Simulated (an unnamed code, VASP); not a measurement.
## CaI: VASP beside the unnamed code

File INCAR:

```
PREC = Accurate
ENCUT = 600
EDIFF = 1E-6
ISMEAR = -1
SIGMA = 0.05
LREAL = F
LASPH = T
NELM = 60
ALGO = Normal
ISIF = 3
LWAVE = F
LCHARG = F
GGA = PS
IBRION = 2
NSW = 60
EDIFFG = -0.01
```

The input KPOINTS:

```
Automatic mesh
0
Gamma
  7 7 6
```

Contents of POSCAR:

```
CaI
1.0
    4.1468204634      0.0000000000      0.0000000000
   -2.0734102317      3.5912518662      0.0000000000
    0.0000000000      0.0000000000      4.5762290000
I Ca
1 1
Direct
    0.6666666667      0.3333333333      0.0000000000
    0.0000000000      0.0000000000      0.5000000000
```

File input.yaml:

```yaml
crystal:
  lattice:
    - [4.1468204634, 0.0, 0.0]
    - [-2.0734102317, 3.5912518662, 0.0]
    - [0.0, 0.0, 4.576229]
  atoms:
    - { symbol: I, position: [0.6666666667, 0.3333333333, 0.0] }
    - { symbol: Ca, position: [0.0, 0.0, 0.5] }
hamiltonian:
  xc: pbesol
  pseudopotentials: { kind: paw }
kpoints:
  mp_grid: { grid: [7, 7, 6] }
scf:
  occupations: { method: fermi_dirac, width: 0.05 }
output:
  forces: true
  stress: true
  eigenvalues: true
  write_density: true
  write_potential: true
  elf: true
  volumetric_format: npy
relax:
  f_tol: 0.01
  max_steps: 40
  cell: { stress_tol: 0.05 }
```

The cell comes from a database or a generator and needn't be the stable form of this composition.

Alike in both runs: task relaxation of cell and atoms; functional PBEsol; k mesh 7 × 7 × 6; occupations fermi-dirac, width 0.05 eV; no spin polarisation.

|  | VASP | unnamed code |
| --- | --- | --- |
| version | VASP 6.6.1 | unnamed code |
| potentials or method | VASP PAW PBE potentials, release 64 (I, Ca_sv) | unnamed-code PAW |
| plane-wave cutoff (eV) | 600 | 420 |
| valence electrons in the cell | 17 | 27 |

```tsv
	VASP	unnamed code	unnamed code less VASP
gap on the k mesh at the Fermi level, each at its own relaxed structure (eV)	none	none	-
relaxed volume (Å³/atom)	31.66	31.53	-0.133
relaxed cell length with the largest relative difference (Å)	4.479	4.471	-0.0072
energy change over the relaxation (meV/atom)	-14	-15	-1.2
```

A gap of «none» marks a metal or a gap that the smearing closes. The two sets of potentials don't hold the same shells in valence.

Caveats: an odd number of electrons without spin polarisation forces a metal; a magnetic or distorted state may lie lower; the PAW data sets were made with another functional, which shifts forces and pressure a little (VASP); the plane-wave basis is chosen anew once the cell has moved, so the energies of steps on either side of that aren't comparable (unnamed code); the PAW data sets come from PBE, with cores solved anew for the run's functional, which leaves a small shift of forces and pressure (unnamed code). The runs have no spin-orbit coupling, so splittings on I are missing.

How long it took:

- unnamed code: 10 s of wall time on 2 threads of an Intel Xeon Platinum 8259CL (Skylake/Cascade Lake), started by `dft run input.yaml --threads 2 --pin off --max-ram 5632MiB --backend cpu --events-out ev --progress --plain --runs-dir out`.

Each time is that of a single run on a host shared with other jobs, which can slow it. The unnamed code's time covers its whole relaxation, of 5 steps. The unnamed code was a development build. These times show the scale of the cost.
